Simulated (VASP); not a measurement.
# MnNi3 (Pm-3m) in VASP: further runs

MnNi3 is run at these levels: PBEsol; tasks: single point.

All numbers are computed with VASP 6.6.1; they aren't measurements. Logs are shortened: lines on timing, memory, paths and dates and some standing lists are left out, and cuts for length are marked.

## Step 1: The cell of the first run

It takes space group Pm-3m (No. 221, cubic). Conventional cell: a = 3.593 Å, b = 3.593 Å, c = 3.593 Å, α = 90.00°, β = 90.00°, γ = 90.00°. Within 3.4 Å of Mn (site symmetry m-3m) lie 12 Ni at 2.54 Å. Ni (site symmetry 4/mmm) has 4 Mn at 2.54 Å and 8 Ni at 2.54 Å within 3.4 Å.

## Step 2: Single point, PBEsol, collinear spin, ferromagnetic start

Contents of INCAR:

```
SYSTEM = MnNi3
ALGO     = Fast           ! electronic algorithm
EDIFF    = 1E-6           ! SCF threshold, eV
ENCUT    = 520            ! plane-wave cutoff, eV
GGA      = PS             ! functional
ISIF     = 2              ! what is computed and relaxed
ISMEAR   = 0              ! smearing method
ISPIN    = 2              ! spin polarisation
LASPH    = .TRUE.         ! aspherical terms in the spheres
LCHARG   = .FALSE.        ! write CHGCAR
LMAXMIX  = 4              ! l up to which the mixer works
LORBIT   = 11             ! projections on sites
LREAL    = .FALSE.        ! projectors in reciprocal space
LWAVE    = .FALSE.        ! write WAVECAR
MAGMOM   = 3.5 0.8 0.8 0.8 ! initial moments
NBANDS   = 34             ! bands
NELM     = 150            ! most SCF steps
PREC     = Accurate       ! precision mode
SIGMA    = 0.05           ! smearing width, eV
```

Contents of KPOINTS:

```
k-points
0
G
  10 10 10
  0 0 0
```

Contents of POSCAR:

```
MnNi3
1.0
    3.5930008041      0.0000000000      0.0000000000
    0.0000000000      3.5930008041      0.0000000000
    0.0000000000      0.0000000000      3.5930008041
Mn Ni
1 3
Direct
    0.0000000000      0.0000000000      0.0000000000
    0.0000000000      0.5000000000      0.5000000000
    0.5000000000      0.0000000000      0.5000000000
    0.5000000000      0.5000000000      0.0000000000
```

Potentials or basis: VASP PAW PBE potentials, release 64 (Mn_pv, Ni).

The run is started by

```bash
> cat potpaw_PBE.64/Mn_pv/POTCAR potpaw_PBE.64/Ni/POTCAR > POTCAR
> mpirun -np 1 vasp_std > vasp.out
```

OUTCAR:

```text
SYSTEM = MnNi3
   EDIFF = 1E-6
   ENCUT = 520
   GGA = PS
   ISIF = 2
   ISMEAR = 0
   ISPIN = 2
   LASPH = .TRUE.
   LORBIT = 11
   LREAL = .FALSE.
   NELM = 150
   PREC = Accurate

 ion  position               nearest neighbor table
   1  0.000  0.000  0.000-   2 2.54   3 2.54   4 2.54   2 2.54   3 2.54   2 2.54   4 2.54   2 2.54
                             3 2.54   4 2.54   3 2.54   4 2.54
   2  0.000  0.500  0.500-   1 2.54   3 2.54   4 2.54   1 2.54   4 2.54   1 2.54   3 2.54   1 2.54
                             3 2.54   4 2.54   4 2.54   3 2.54
   3  0.500  0.000  0.500-   1 2.54   2 2.54   4 2.54   1 2.54   4 2.54   2 2.54   4 2.54   4 2.54
                             1 2.54   2 2.54   1 2.54   2 2.54
   4  0.500  0.500  0.000-   1 2.54   2 2.54   3 2.54   2 2.54   3 2.54   1 2.54   3 2.54   3 2.54
                             1 2.54   2 2.54   2 2.54   1 2.54

  LATTYP: Found a simple cubic cell.
 ALAT       =     3.5930008041

  Lattice vectors:

 A1 = (   3.5930008041,   0.0000000000,   0.0000000000)
 A2 = (   0.0000000000,   3.5930008041,   0.0000000000)
 A3 = (   0.0000000000,   0.0000000000,   3.5930008041)

Analysis of symmetry for initial positions (statically):
=====================================================================
 Subroutine PRICEL returns:
 Original cell was already a primitive cell.

 Routine SETGRP: Setting up the symmetry group for a
 simple cubic supercell.

 Subroutine GETGRP returns: Found 48 space group operations
 (whereof 48 operations were pure point group operations)
 out of a pool of 48 trial point group operations.

The static configuration has the point symmetry O_h .

Analysis of symmetry for dynamics (positions and initial velocities):
=====================================================================
 Subroutine PRICEL returns:
 Original cell was already a primitive cell.

 Routine SETGRP: Setting up the symmetry group for a
 simple cubic supercell.

 Subroutine GETGRP returns: Found 48 space group operations
 (whereof 48 operations were pure point group operations)
 out of a pool of 48 trial point group operations.

The dynamic configuration has the point symmetry O_h .

Analysis of structural, dynamic, and magnetic symmetry:
=====================================================================
 Subroutine PRICEL returns:
 Original cell was already a primitive cell.

 Routine SETGRP: Setting up the symmetry group for a
 simple cubic supercell.

 Subroutine GETGRP returns: Found 48 space group operations
 (whereof 48 operations were pure point group operations)
 out of a pool of 48 trial point group operations.

The overall configuration has the point symmetry O_h .
[... 134 lines left out ...]
 spin polarized calculation
 RMM-DIIS sequential band-by-band and
 Gauss-broadening in eV      SIGMA  =   0.05
  energy-cutoff  :      520.00
  volume of cell :       46.38
 maximum number of plane-waves:      1267
 NGX is ok and might be reduce to    28
   NGX = 13   NGY = 13   NGZ = 13

 number of electron      43.0000048 magnetization       4.8855004

 Free energy of the ion-electron system (eV)
  ---------------------------------------------------
  ext. energy  EPLUGINS =         0.00000000
  ---------------------------------------------------
  free energy    TOTEN  =       -28.30914822 eV

  energy without entropy =      -28.30316195  energy(sigma->0) =      -28.30615508

 E-fermi :   8.5900     XC(G=0): -13.2034

 val. band max:        8.5886557691   @ k =   0.2000   0.0000   0.0000
 cond. band min:       8.5911133051   @ k =   0.5000   0.3000   0.1000
 fundamental gap:      0.0024575360
 Fermi energy:         8.5900471128

 spin component 1

 k-point     1 :       0.0000    0.0000    0.0000
  band No.  band energies     occupation
      1     -40.5251      1.00000
      2     -40.5251      1.00000
      3     -40.5251      1.00000
      4       0.0118      1.00000
      5       3.9305      1.00000
      6       3.9305      1.00000
[... 853 lines left out ...]
     32      21.9814      0.00000
     33      22.1659      0.00000

 [... further k-points ...]

 spin component 2

 k-point     1 :       0.0000    0.0000    0.0000
  band No.  band energies     occupation
      1     -37.0615      1.00000
      2     -37.0615      1.00000
      3     -37.0615      1.00000
      4       0.1649      1.00000
      5       4.7916      1.00000
      6       4.8469      1.00000
[... 853 lines left out ...]
     32      22.2428      0.00000
     33      22.5698      0.00000

 [... further k-points ...]

 [bands above 33 left out]

------------------------ aborting loop because EDIFF is reached ----------------------------------------

  FORCE on cell =-STRESS in cart. coord.  units (eV):
  Direction    XX          YY          ZZ          XY          YZ          ZX
  --------------------------------------------------------------------------------------
  -------------------------------------------------------------------------------------
  Total       -3.6415368     -3.6415368     -3.6415368      0.0000000      0.0000000     -0.0000000
  in kB     -125.7834026   -125.7834026   -125.7834026      0.0000000      0.0000000     -0.0000000
  external PRESSURE =    -125.7834026 kB  Pullay stress =       0.0000000 kB

 VOLUME and BASIS-vectors are now :
 -----------------------------------------------------------------------------
  energy-cutoff  :      520.00
  volume of cell :       46.38
      direct lattice vectors                 reciprocal lattice vectors
     3.593000804  0.000000000  0.000000000     0.278318891  0.000000000  0.000000000
     0.000000000  3.593000804  0.000000000     0.000000000  0.278318891  0.000000000
     0.000000000  0.000000000  3.593000804     0.000000000  0.000000000  0.278318891

 POSITION                                       TOTAL-FORCE (eV/Angst)
 -----------------------------------------------------------------------------------
      0.00000      0.00000      0.00000         0.000000      0.000000      0.000000
      0.00000      1.79650      1.79650         0.000000      0.000000      0.000000
      1.79650      0.00000      1.79650         0.000000      0.000000      0.000000
      1.79650      1.79650      0.00000         0.000000      0.000000      0.000000
 -----------------------------------------------------------------------------------
    total drift:                                0.000000      0.000000      0.000000

  FREE ENERGIE OF THE ION-ELECTRON SYSTEM (eV)
  ---------------------------------------------------
  free  energy   TOTEN  =       -28.3091482195 eV

  energy  without entropy=      -28.3031619499  energy(sigma->0) =      -28.30615508

 total charge

# of ion       s       p       d       tot
------------------------------------------
    1        0.356   6.286   5.001  11.642
    2        0.498   0.485   8.310   9.293
    3        0.498   0.485   8.310   9.293
    4        0.498   0.485   8.310   9.293
--------------------------------------------------
tot          1.849   7.742  29.930  39.520

 magnetization (x)

# of ion       s       p       d       tot
------------------------------------------
    1        0.014   0.016   3.238   3.267
    2       -0.021  -0.031   0.582   0.530
    3       -0.021  -0.031   0.582   0.530
    4       -0.021  -0.031   0.582   0.530
--------------------------------------------------
tot         -0.048  -0.078   4.984   4.858
```

stdout:

```text
POSCAR found type information on POSCAR MnNi
 POSCAR found :  2 types and       4 ions
 scaLAPACK will be used
 -----------------------------------------------------------------------------
|                                                                             |
|                                                                             |
|     You enforced a specific xc type in the INCAR file but a different       |
|     I HOPE YOU KNOW WHAT YOU ARE DOING!                                     |
|                                                                             |
 -----------------------------------------------------------------------------

 LDA part: xc-table for (Slater+PW92), standard interpolation
 POSCAR, INCAR and KPOINTS ok, starting setup
 FFT: planning ... GRIDC
 FFT: planning ... GRID_SOFT
 FFT: planning ... GRID
 WAVECAR not read
 entering main loop
```

Wall time 1.7 min (1 thread of Intel Xeon Platinum 8559C (Emerald Rapids), shared host); peak memory 0.25 GiB.

What came out:

| Quantity | Value |
| --- | --- |
| Free energy | -28.3091 eV |
| Pressure | -12.6 GPa |
| Net moment | 4.89 μB per cell |
| Site moments | Mn +3.27; Ni +0.53 μB |
| Valence electrons inside the program's atomic spheres | Mn 11.64; Ni 9.29 |

Levels at points of the mesh, in eV from the Fermi level:
Spin up:
```
           k point  band 22  band 23  band 24  band 25  band 26  band 27
(0.00, 0.00, 0.00)     0.12     0.12     0.12     2.46     2.46     2.46
(0.50, 0.00, 0.00)    -0.73    -0.66    -0.40     0.11     7.60     7.60
(0.50, 0.50, 0.00)    -1.02    -1.02     0.92     0.92     1.45     1.55
(0.50, 0.50, 0.50)    -0.18    -0.18    -0.18    -0.18    -0.18    -0.13
```
Spin down:
```csv
k point,band 15,band 16,band 17,band 18,band 19,band 20,band 21,band 22,band 23,band 24
"(0.00, 0.00, 0.00)",-0.37,0.17,0.42,0.42,0.42,1.94,1.94,2.46,2.46,2.46
"(0.50, 0.00, 0.00)",-0.97,-0.77,-0.77,-0.65,-0.23,0.42,0.93,0.93,1.52,1.84
"(0.50, 0.50, 0.00)",-1.06,-0.99,-0.99,-0.95,-0.67,-0.47,1.29,1.29,1.55,1.55
"(0.50, 0.50, 0.50)",-1.06,-0.25,0.02,0.02,0.02,0.22,0.22,0.22,1.61,1.61
```

Caveat: the cell stands under tension; the PAW data sets were made with another functional, which shifts forces and pressure a little.

## Step 3: Single point, PBEsol, collinear spin, ferromagnetic start

Contents of INCAR:

```
PREC = Accurate ; ENCUT = 520
EDIFF = 1E-7 ; ISMEAR = 0
SIGMA = 0.025 ; LREAL = F
LASPH = T ; NELM = 150
ALGO = Normal ; ISIF = 2
LWAVE = F ; LCHARG = F
ISPIN = 2 ; MAGMOM = 3.5 0.8 0.8 0.8
LORBIT = 11 ; LMAXMIX = 4
GGA = PS ; NBANDS = 34
```

Contents of KPOINTS:

```
Automatic mesh
0
Gamma
  10 10 10
```

POSCAR is that of step 2.

Potentials or basis: VASP PAW PBE potentials, release 64 (Mn_pv, Ni).

The run is started by

```bash
> cat potpaw_PBE.64/Mn_pv/POTCAR potpaw_PBE.64/Ni/POTCAR > POTCAR
> mpirun -np 1 vasp_std > vasp.out
```

It took 2.1 min on 1 thread of Intel Xeon Platinum 8559C (Emerald Rapids), shared host; peak memory 0.26 GiB.

The run converged. Its results:

```
Free energy                                           : -28.3069 eV
Pressure                                              : -12.5 GPa
Net moment                                            : 4.86 μB per cell
Site moments                                          : Mn +3.26; Ni +0.52 μB
Valence electrons inside the program's atomic spheres : Mn 11.64; Ni 9.29
```

Levels at points of the mesh, in eV from the Fermi level:
Spin up:
```
           k point  band 22  band 23  band 24  band 25  band 26  band 27
(0.00, 0.00, 0.00)     0.12     0.12     0.12     2.45     2.45     2.45
(0.50, 0.00, 0.00)    -0.73    -0.66    -0.40     0.11     7.60     7.60
(0.50, 0.50, 0.00)    -1.02    -1.02     0.92     0.92     1.45     1.55
(0.50, 0.50, 0.50)    -0.19    -0.19    -0.19    -0.19    -0.19    -0.13
```
Spin down:
```tsv
k point	band 17	band 18	band 19	band 20	band 21	band 22
(0.00, 0.00, 0.00)	0.42	0.42	0.42	1.93	1.93	2.45
(0.50, 0.00, 0.00)	-0.77	-0.65	-0.23	0.42	0.92	0.92
(0.50, 0.50, 0.00)	-0.99	-0.96	-0.68	-0.47	1.28	1.28
(0.50, 0.50, 0.50)	0.02	0.02	0.02	0.22	0.22	0.22
```

Caveat: the cell stands under tension; the PAW data sets were made with another functional, which shifts forces and pressure a little.
